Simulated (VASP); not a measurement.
# Si in VASP: further runs

Runs on Si. Level: PBE. Tasks: single point.

Program: VASP 6.6.1. These are calculated values, not measurements. Logs are shortened: lines on timing, memory, paths and dates and some standing lists are left out, and cuts for length are marked.

**1. The cell of the first run**

It takes space group C2/m (No. 12, monoclinic). The conventional cell has a = 13.829 Å, b = 3.846 Å, c = 6.333 Å, α = 90.00°, β = 96.77°, γ = 90.00°. Si (site symmetry m) has 4 Si at 2.34 to 2.38 Å within 3.1 Å. Si (site symmetry m) has 4 Si at 2.38 to 2.41 Å within 3.1 Å. Within 3.1 Å of Si (site symmetry m) lie 4 Si at 2.32 to 2.34 Å. Within 3.1 Å of Si (site symmetry m) lie 4 Si at 2.32 to 2.41 Å.

**2. Single point, PBE**

INCAR

```
  PREC = Accurate
  ENCUT = 520
  EDIFF = 1E-6
  ISMEAR = 0
  SIGMA = 0.05
  LREAL = False
  LASPH = True
  NELM = 100
  ALGO = Normal
  ISIF = 2
  LWAVE = False
  LCHARG = True
  GGA = PE
  LELF = True
  LVHAR = True
  NELECT = 31.5
  NBANDS = 26
```

KPOINTS

```
regular mesh
0
Gamma
  10 6 10
```

POSCAR

```
Si
1.0
    0.0000000000      3.8459308300      0.0000000000
   -0.7468658507      0.0000000000      6.2888139324
    6.9142654484     -1.9229654150      0.0000000000
Si
8
Direct
    0.0555293600      0.8739635100      0.1110587200
    0.9444706400      0.1260364900      0.8889412800
    0.5589993500      0.6533954400      0.1179987000
    0.4410006500      0.3466045600      0.8820013000
    0.2127426600      0.0573078100      0.4254853200
    0.7872573400      0.9426921900      0.5745146800
    0.7271093300      0.5855776500      0.4542186600
    0.2728906700      0.4144223500      0.5457813400
```

Potentials or basis: VASP PAW PBE potentials, release 64 (Si).

Run with:

```console
$ cat potpaw_PBE.64/Si/POTCAR > POTCAR
$ mpirun -np 1 vasp_std > vasp.out
```

OUTCAR:

```text
PREC = Accurate
   ENCUT = 520
   EDIFF = 1E-6
   ISMEAR = 0
   LREAL = False
   LASPH = True
   NELM = 100
   ISIF = 2
   GGA = PE
   NELECT = 31.5

 ion  position               nearest neighbor table
   1  0.056  0.874  0.111-   5 2.34   2 2.34   3 2.38   3 2.38
   2  0.944  0.126  0.889-   6 2.34   1 2.34   4 2.38   4 2.38
   3  0.559  0.653  0.118-   1 2.38   1 2.38   4 2.39   7 2.41
   4  0.441  0.347  0.882-   2 2.38   2 2.38   3 2.39   8 2.41
   5  0.213  0.057  0.425-   8 2.32   6 2.34   6 2.34   1 2.34
   6  0.787  0.943  0.575-   7 2.32   5 2.34   5 2.34   2 2.34
   7  0.727  0.586  0.454-   6 2.32   8 2.33   8 2.33   3 2.41
   8  0.273  0.414  0.546-   5 2.32   7 2.33   7 2.33   4 2.41

  LATTYP: Found a base centered monoclinic cell.
 ALAT       =    13.8285308968
 B/A-ratio  =     0.2781156479
 C/A-ratio  =     0.4579667908
 COS(beta)  =    -0.1179322465

  Lattice vectors:

 A1 = (   6.9142654484,  -1.9229654150,   0.0000000000)
 A2 = (   6.9142654484,   1.9229654150,   0.0000000000)
 A3 = (  -0.7468658507,   0.0000000000,   6.2888139324)

Analysis of symmetry for initial positions (statically):
=====================================================================
 Subroutine PRICEL returns:
 Original cell was already a primitive cell.

 Routine SETGRP: Setting up the symmetry group for a
 base centered monoclinic supercell.

 Subroutine GETGRP returns: Found  4 space group operations
 (whereof  4 operations were pure point group operations)
 out of a pool of  4 trial point group operations.

The static configuration has the point symmetry C_2h.

Analysis of symmetry for dynamics (positions and initial velocities):
=====================================================================
 Subroutine PRICEL returns:
 Original cell was already a primitive cell.

 Routine SETGRP: Setting up the symmetry group for a
 base centered monoclinic supercell.

 Subroutine GETGRP returns: Found  4 space group operations
 (whereof  4 operations were pure point group operations)
 out of a pool of  4 trial point group operations.

The dynamic configuration has the point symmetry C_2h.

 Subroutine INISYM returns: Found  4 space group operations
 (whereof  4 operations are pure point group operations),
 and found     1 'primitive' translations

----------------------------------------------------------------------------------------

                                     Primitive cell

  volume of cell :     167.2308

  direct lattice vectors                    reciprocal lattice vectors
     0.000000000  3.845930830  0.000000000     0.072314262  0.260015077  0.008588114
    -0.746865851  0.000000000  6.288813932     0.000000000  0.000000000  0.159012496
     6.914265448 -1.922965415  0.000000000     0.144628523  0.000000000  0.017176228

  length of vectors
     3.845930830  6.333007917  7.176688838     0.270020274  0.159012496  0.145644885

  position of ions in fractional coordinates (direct lattice)
     0.055529360  0.873963510  0.111058720
     0.944470640  0.126036490  0.888941280
     0.558999350  0.653395440  0.117998700
     0.441000650  0.346604560  0.882001300
     0.212742660  0.057307810  0.425485320
     0.787257340  0.942692190  0.574514680
     0.727109330  0.585577650  0.454218660
     0.272890670  0.414422350  0.545781340

  ion indices of the primitive-cell ions
   primitive index   ion index
                 1           1
                 2           2
                 3           3
                 4           4
                 5           5
                 6           6
                 7           7
                 8           8

----------------------------------------------------------------------------------------

 KPOINTS: regular mesh

Automatic generation of k-mesh.
 Grid dimensions read from file:
 generate k-points for:   10    6   10

 Generating k-lattice:

  Cartesian coordinates                     Fractional coordinates (reciprocal lattice)
     0.007231426  0.026001508  0.000858811     0.100000000  0.000000000 -0.000000000
     0.000000000  0.000000000  0.026502083     0.000000000  0.166666667  0.000000000
     0.014462852  0.000000000  0.001717623     0.000000000  0.000000000  0.100000000

  Length of vectors
     0.027002027  0.026502083  0.014564488

  Shift w.r.t. Gamma in fractional coordinates (k-lattice)
     0.000000000  0.000000000  0.000000000

 Subroutine IBZKPT returns following result:
 ===========================================

 Found    172 irreducible k-points:

 Following reciprocal coordinates:
            Coordinates               Weight
  0.000000  0.000000  0.000000      1.000000
  0.100000  0.000000 -0.000000      4.000000
  0.200000  0.000000 -0.000000      4.000000
  0.300000 -0.000000 -0.000000      4.000000
  0.400000  0.000000 -0.000000      4.000000
  0.500000 -0.000000 -0.000000      2.000000
[... 16 lines left out ...]
 -0.400000  0.333333  0.000000      4.000000
 -0.300000  0.333333  0.000000      4.000000
 [... further k-points ...]
   k-points           NKPTS =    172   k-points in BZ     NKDIM =    172   number of bands    NBANDS=     26
   number of dos      NEDOS =    301   number of ions     NIONS =      8
   total plane-waves  NPLWV =  77760
   dimension x,y,z NGX =    30 NGY =   48 NGZ =   54
   dimension x,y,z NGXF=    60 NGYF=   96 NGZF=  108
   ions per type =               8
   NGX,Y,Z   is equivalent  to a cutoff of  12.97, 12.60, 12.51 a.u.
   NGXF,Y,Z  is equivalent  to a cutoff of  25.94, 25.20, 25.02 a.u.
 SYSTEM =  unknown system
   PREC   = accura    normal or accurate (medium, high low for compatibility)
   ISTART =      0    job   : 0-new  1-cont  2-samecut
   ICHARG =      2    charge: 1-file 2-atom 10-const
   ISPIN  =      1    spin polarized calculation?
   LNONCOLLINEAR =      F non collinear calculations
   LSORBIT =      F    spin-orbit coupling
   LASPH  =      T    aspherical Exc in radial PAW
   ENCUT  =  520.0 eV  38.22 Ry    6.18 a.u.   7.15 11.78 13.34*2*pi/ulx,y,z
   NELM   =    100;   NELMIN=  2; NELMDL= -5     # of ELM steps
   EDIFF  = 0.1E-05   stopping-criterion for ELM
   LREAL  =      F    real-space projection
   EDIFFG = 0.1E-04   stopping-criterion for IOM
   NSW    =      0    number of steps for IOM
   IBRION =     -1    ionic relax: 0-MD 1-quasi-New 2-CG
   NFREE  =      0    steps in history (QN), initial steepest desc. (CG)
   ISIF   =      2    stress and relaxation
   ISYM   =      2    0-nonsym 1-usesym 2-fastsym
   POTIM  = 0.5000    time-step for ionic-motion
   TEBEG  =    0.0;   TEEND  =   0.0 temperature during run
   PSTRESS=    0.0 pullay stress
   NELECT =      31.5000    total number of electrons
   NUPDOWN=      -1.0000    fix difference up-down
   EMIN   =  10.00;   EMAX   =-10.00  energy-range for DOS
   EFERMI =   0.00;   METHOD = LEGACY
   ISMEAR =     0;   SIGMA  =   0.05  broadening in eV -4-tet -1-fermi 0-gaus
   EFERMI_NEDOS =   21; number of points for ismear=-14 and -15
   IALGO  =     38    algorithm
   IMIX   =      4    mixing-type and parameters
     AMIX     =   0.40;   BMIX     =  1.00
     AMIX_MAG =   1.60;   BMIX_MAG =  1.00
  volume/ion in A,a.u.               =      20.90       141.07
  Fermi-wavevector in a.u.,A,eV,Ry     =   0.938439  1.773393 11.982224  0.880669
  Thomas-Fermi vector in A             =   2.065651
   LORBIT       =      0    0 simple, 1 ext, 2 COOP (PROOUT), +10 PAW based schemes
   GGA     = PE    functional components
   LHFCALC =     F    Hartree Fock is set to
   AEXX    =    0.0000 exact exchange contribution
   IVDW    =     0    specifies the selected vdW correction
   LEPSILON=     F    determine dielectric tensor
   LRPA    =     F    only Hartree local field effects (RPA)
 non-spin polarized calculation
 Gauss-broadening in eV      SIGMA  =   0.05
  energy-cutoff  :      520.00
  volume of cell :      167.23
 maximum number of plane-waves:      4524
 NGX is ok and might be reduce to    30
   NGX = 15   NGY = 23   NGZ = 27

 number of electron      31.5000000 magnetization

 Free energy of the ion-electron system (eV)
  ---------------------------------------------------
  ext. energy  EPLUGINS =         0.00000000
  ---------------------------------------------------
  free energy    TOTEN  =       -45.32617681 eV

  energy without entropy =      -45.32385822  energy(sigma->0) =      -45.32501752

 E-fermi :   4.7426     XC(G=0):  -9.0991

 val. band max:        4.7366505372   @ k =  -0.2000   0.5000   0.1000
 cond. band min:       4.7470702136   @ k =   0.0000   0.3333   0.1000
 fundamental gap:      0.0104196764
 Fermi energy:         4.7425701124

 k-point     1 :       0.0000    0.0000    0.0000
  band No.  band energies     occupation
      1      -6.6018      2.00000
      2      -4.3300      2.00000
      3      -4.0834      2.00000
      4      -3.6005      2.00000
      5      -1.7866      2.00000
      6      -1.1581      2.00000
[... 18 lines left out ...]
     25       9.1634      0.00000
     26       9.2006      0.00000

 k-point     2 :       0.1000    0.0000   -0.0000
  band No.  band energies     occupation
      1      -6.5087      2.00000
      2      -4.3410      2.00000
      3      -3.9054      2.00000
      4      -3.5181      2.00000
      5      -1.8600      2.00000
      6      -1.1383      2.00000
[... 18 lines left out ...]
     25       9.3092      0.00000
     26       9.6203      0.00000

 k-point     3 :       0.2000    0.0000   -0.0000
  band No.  band energies     occupation
      1      -6.2317      2.00000
      2      -4.2503      2.00000
      3      -3.5195      2.00000
      4      -3.2729      2.00000
      5      -2.1206      2.00000
      6      -1.1489      2.00000
[... 572 lines left out ...]
 k-point    23 :      -0.4000    0.3333    0.0000
  band No.  band energies     occupation
      1      -4.9537      2.00000
      2      -3.9311      2.00000
      3      -3.4732      2.00000
      4      -2.8758      2.00000
      5      -2.2301      2.00000
      6      -1.4644      2.00000
[... 18 lines left out ...]
     25      10.0053      0.00000
     26      10.4592      0.00000

 k-point    24 :      -0.3000    0.3333    0.0000
  band No.  band energies     occupation
      1      -5.5125      2.00000
      2      -4.4241      2.00000
      3      -3.2764      2.00000
      4      -3.2419      2.00000
      5      -2.0240      2.00000
      6      -1.1679      2.00000
[... 18 lines left out ...]
     25       9.9843      0.00000
     26      10.7385      0.00000

 [... further k-points ...]

------------------------ aborting loop because EDIFF is reached ----------------------------------------

  FORCE on cell =-STRESS in cart. coord.  units (eV):
  Direction    XX          YY          ZZ          XY          YZ          ZX
  --------------------------------------------------------------------------------------
  -------------------------------------------------------------------------------------
  Total       -3.6906584     -3.5090135     -2.6902402      0.0000000      0.0000000      0.3407704
  in kB      -35.3588535    -33.6185793    -25.7742107      0.0000000      0.0000000      3.2647974
  external PRESSURE =     -31.5838812 kB  Pullay stress =       0.0000000 kB

 VOLUME and BASIS-vectors are now :
 -----------------------------------------------------------------------------
  energy-cutoff  :      520.00
  volume of cell :      167.23
      direct lattice vectors                 reciprocal lattice vectors
     0.000000000  3.845930830  0.000000000     0.072314262  0.260015077  0.008588114
    -0.746865851  0.000000000  6.288813932     0.000000000  0.000000000  0.159012496
     6.914265448 -1.922965415  0.000000000     0.144628523  0.000000000  0.017176228

 POSITION                                       TOTAL-FORCE (eV/Angst)
 -----------------------------------------------------------------------------------
      0.11516      0.00000      5.49619        -0.078425     -0.000000     -0.092778
      6.05224      1.92297      0.79262         0.078425      0.000000      0.092778
      0.32788      1.92297      4.10908         0.005457     -0.000000     -0.143870
      5.83952      0.00000      2.17973        -0.005457      0.000000      0.143870
      2.89912      0.00000      0.36040        -0.195239     -0.000000     -0.092570
      3.26828      1.92297      5.92842         0.195239      0.000000      0.092570
      2.70324      1.92297      3.68259        -0.300727      0.000000     -0.270954
      3.46416      0.00000      2.60623         0.300727      0.000000      0.270954
 -----------------------------------------------------------------------------------
    total drift:                                0.000000      0.000000     -0.000000

  FREE ENERGIE OF THE ION-ELECTRON SYSTEM (eV)
  ---------------------------------------------------
  free  energy   TOTEN  =       -45.3261768146 eV

  energy  without entropy=      -45.3238582233  energy(sigma->0) =      -45.32501752
```

Run time: 4.9 min. Hardware: 1 thread of Intel Xeon 6975P-C (Granite Rapids), shared host; peak memory 0.6 GiB.

Results:

```
Free energy   : -45.3262 eV
Largest force : 0.405 eV/Å
```

Forces on the atoms (eV/Å):
```
Si  -0.078  0.000 -0.093
Si   0.078  0.000  0.093
Si   0.005  0.000 -0.144
Si  -0.005  0.000  0.144
Si  -0.195  0.000 -0.093
Si   0.195  0.000  0.093
Si  -0.301  0.000 -0.271
Si   0.301  0.000  0.271
```

Levels at points of the mesh, in eV from the Fermi level:
```csv
k point,band 13,band 14,band 15,band 16,band 17,band 18,band 19,band 20
"(0.00, 0.00, 0.00)",-0.06,0.14,0.46,0.74,1.36,2.45,2.57,2.78
"(0.50, 0.00, 0.00)",-2.07,-1.89,-1.41,-1.04,1.77,2.43,2.76,3.51
"(0.00, 0.50, 0.00)",-0.57,-0.45,-0.23,-0.16,1.73,2.14,2.71,3.40
"(0.50, 0.50, 0.00)",-1.34,-1.20,-0.95,-0.62,1.86,2.25,2.46,2.55
"(0.00, 0.00, 0.50)",-0.56,-0.24,-0.02,0.34,1.24,2.08,3.00,3.21
"(0.00, 0.50, 0.50)",-1.24,-0.61,-0.28,0.01,1.14,2.15,2.25,3.17
```

Caveat: the cell carries a net charge on a neutralising background, which shifts energy and pressure; the cell is charged against a uniform background, so pressure and absolute levels hang on convention.

**3. Single point, PBE**

INCAR

```
SYSTEM = Si
ALGO     = Normal         ! electronic algorithm
EDIFF    = 1E-7           ! SCF threshold, eV
ENCUT    = 520            ! plane-wave cutoff, eV
GGA      = PE             ! functional
ISIF     = 2              ! what is computed and relaxed
ISMEAR   = 0              ! smearing method
LASPH    = .True.         ! aspherical terms in the spheres
LCHARG   = .False.        ! write CHGCAR
LREAL    = .False.        ! projectors in reciprocal space
LWAVE    = .False.        ! write WAVECAR
NBANDS   = 26             ! bands
NELECT   = 32.5         
NELM     = 60             ! most SCF steps
PREC     = Accurate       ! precision mode
SIGMA    = 0.05           ! smearing width, eV
```

KPOINTS

```
k-points
0
Gamma
  10 6 10
  0 0 0
```

POSCAR is that of step 2.

Potentials or basis: VASP PAW PBE potentials, release 64 (Si).

Run with:

```console
$ cat potpaw_PBE.64/Si/POTCAR > POTCAR
$ mpirun -np 1 vasp_std > vasp.out
```

Wall time 5.1 min (1 thread of Intel Xeon 6975P-C (Granite Rapids), shared host); peak memory 0.6 GiB.

It converged, with:

* Free energy: -39.6820 eV
* Largest force: 0.170 eV/Å

Forces in eV/Å, atoms in the order of the input:
```
Si   0.051  0.000 -0.108
Si  -0.051  0.000  0.108
Si   0.088  0.000  0.042
Si  -0.088  0.000 -0.042
Si   0.078  0.000 -0.152
Si  -0.078  0.000  0.152
Si  -0.126  0.000 -0.029
Si   0.126  0.000  0.029
```

Levels at points of the mesh, in eV from the Fermi level:
```
           k point  band 13  band 14  band 15  band 16  band 17  band 18  band 19  band 20
(0.00, 0.00, 0.00)    -1.81    -1.67    -1.26    -0.94    -0.41     0.57     0.72     0.98
(0.50, 0.00, 0.00)    -3.85    -3.74    -3.14    -2.84    -0.14     0.57     0.90     1.64
(0.00, 0.50, 0.00)    -2.36    -2.24    -1.96    -1.87    -0.03     0.31     0.86     1.59
(0.50, 0.50, 0.00)    -3.12    -2.90    -2.69    -2.37     0.05     0.42     0.59     0.76
(0.00, 0.00, 0.50)    -2.35    -2.03    -1.69    -1.35    -0.58     0.24     1.19     1.38
(0.00, 0.50, 0.50)    -3.03    -2.44    -2.08    -1.69    -0.68     0.30     0.39     1.33
```

Caveat: the cell carries a net charge on a neutralising background, which shifts energy and pressure; the cell is charged against a uniform background, so pressure and absolute levels hang on convention.

**4. Single point, PBE**

INCAR

```
SYSTEM = Si
ALGO = Normal ; EDIFF = 1E-6
ENCUT = 520 ; GGA = PE
ISIF = 2 ; ISMEAR = 0
LASPH = .True. ; LCHARG = .False.
LREAL = .False. ; LWAVE = .False.
NBANDS = 26 ; NELM = 80
PREC = Accurate ; SIGMA = 0.05
```

KPOINTS is that of step 3.

POSCAR: that of step 3 with these lines changed.

```diff
@@ -13,3 +13,3 @@
     0.2127426600      0.0573078100      0.4254853200
-    0.7872573400      0.9426921900      0.5745146800
+    0.8132588477      0.9426921900      0.5745146800
     0.7271093300      0.5855776500      0.4542186600
```

Run with:

```console
$ cat potpaw_PBE.64/Si/POTCAR > POTCAR
$ mpirun -np 1 vasp_std > vasp.out
```

Wall time 11 min (1 thread of Oxide Virtual Turin-like, shared host); peak memory 0.85 GiB.

Results (log left out):

| Property | Result |
| --- | --- |
| Free energy | -42.7741 eV |
| Pressure | 1.4 GPa |
| Largest force | 1.229 eV/Å |
| Band gap on the k mesh | 0.19 eV (least direct gap 0.45 eV) |

Forces on the atoms (eV/Å):
```
Si  -0.009 -0.012 -0.019
Si  -0.008  0.057  0.013
Si   0.019  0.009  0.007
Si  -0.018 -0.019 -0.007
Si  -0.147  1.157  0.071
Si   0.161 -1.216 -0.081
Si  -0.032  0.046  0.013
Si   0.034 -0.021  0.004
```

Stress tensor (GPa, compression positive):
```
 1.34 -1.10 -0.12
-1.10  1.52  0.65
-0.12  0.65  1.38
```

Levels at points of the mesh, in eV from the valence-band top:
```
           k point  band 12  band 13  band 14  band 15  band 16  band 17  band 18  band 19  band 20  band 21
(0.00, 0.00, 0.00)    -1.23    -0.98    -0.83    -0.48     0.00     0.45     1.43     1.59     1.83     2.15
(0.50, 0.00, 0.00)    -3.24    -2.94    -2.88    -2.24    -1.99     0.76     1.44     1.70     2.50     2.92
(0.50, 0.00, 0.50)    -3.35    -3.05    -2.87    -2.35    -1.97     0.74     1.46     1.87     2.54     2.96
(0.00, 0.50, 0.00)    -2.25    -1.52    -1.39    -1.22    -0.91     0.82     1.19     1.72     2.45     2.47
(0.50, 0.50, 0.00)    -3.27    -2.29    -2.00    -1.85    -1.54     0.87     1.28     1.46     1.70     2.32
(0.50, 0.50, 0.50)    -3.22    -2.26    -2.09    -1.82    -1.51     0.95     1.30     1.48     1.60     2.36
(0.00, 0.00, 0.50)    -1.70    -1.50    -1.20    -0.91    -0.41     0.29     1.12     2.06     2.23     2.25
(0.00, 0.50, 0.50)    -2.39    -2.16    -1.60    -1.23    -0.84     0.19     1.17     1.26     2.20     2.89
```

Caveat: forces of over 1 eV/Å act on the atoms, so gaps and moduli don't describe the material at rest.
